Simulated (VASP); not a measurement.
Write the native input for VASP 6.6.1 that does the following.

| Property | Result |
| --- | --- |
| Task | relaxation of cell and atoms |
| Functional | PBE |
| Potentials or basis | VASP PAW PBE potentials, release 64 (Ru_pv, Nb_sv) |
| Cutoff | 600 eV |
| k mesh | 11 × 11 × 10 |
| Occupations | fermi-dirac, width 0.05 eV |
| Spin | no spin polarisation |
| Further INCAR settings | ALGO = Normal; EDIFF = 1e-06; NBANDS = 14; IBRION = 2; EDIFFG = -0.005; NSW = 60; ISIF = 3 |

The structure of NbRu lies in POSCAR:

```
NbRu
1.0
    3.0000000000      0.0000000000      0.0000000000
    0.0000000000      3.0000000000      0.0000000000
    0.0000000000      0.0000000000      3.3800000000
Ru Nb
1 1
Direct
    0.5000000000      0.5000000000      0.5000000000
    0.0000000000      0.0000000000      0.0000000000
```

One way to write it, as run:

INCAR

```
ALGO = Normal ; EDIFF = 1E-6
EDIFFG = -0.005 ; ENCUT = 600
GGA = PE ; IBRION = 2
ISIF = 3 ; ISMEAR = -1
LASPH = T ; LCHARG = F
LREAL = F ; LWAVE = F
NBANDS = 14 ; NELM = 60
NSW = 60 ; PREC = Accurate
SIGMA = 0.05
```

KPOINTS

```
k-points
0
Gamma
  11 11 10
```

Potentials or basis: VASP PAW PBE potentials, release 64 (Ru_pv, Nb_sv).

Command:

```sh
$ cat potpaw_PBE.64/Ru_pv/POTCAR potpaw_PBE.64/Nb_sv/POTCAR > POTCAR
$ mpirun -np 1 vasp_std > vasp.out
```

Results of the run:

The relaxed volume is 15.99 Å³/atom, the relaxed cell is a = 3.091 Å, b = 3.091 Å, c = 3.348 Å, α = 90.00°, β = 90.00°, γ = 90.00° and the space group after relaxing (to 0.05 Å) is P4/mmm (No. 123). The energy gained by relaxing is 37.0 meV/atom and the ionic steps are 12. The pressure after relaxing is 0.0 GPa.

It took 4.8 min on 1 thread of AMD EPYC 9R45 96-Core Processor (Zen 5), on a shared host, peak memory 0.19 GiB.
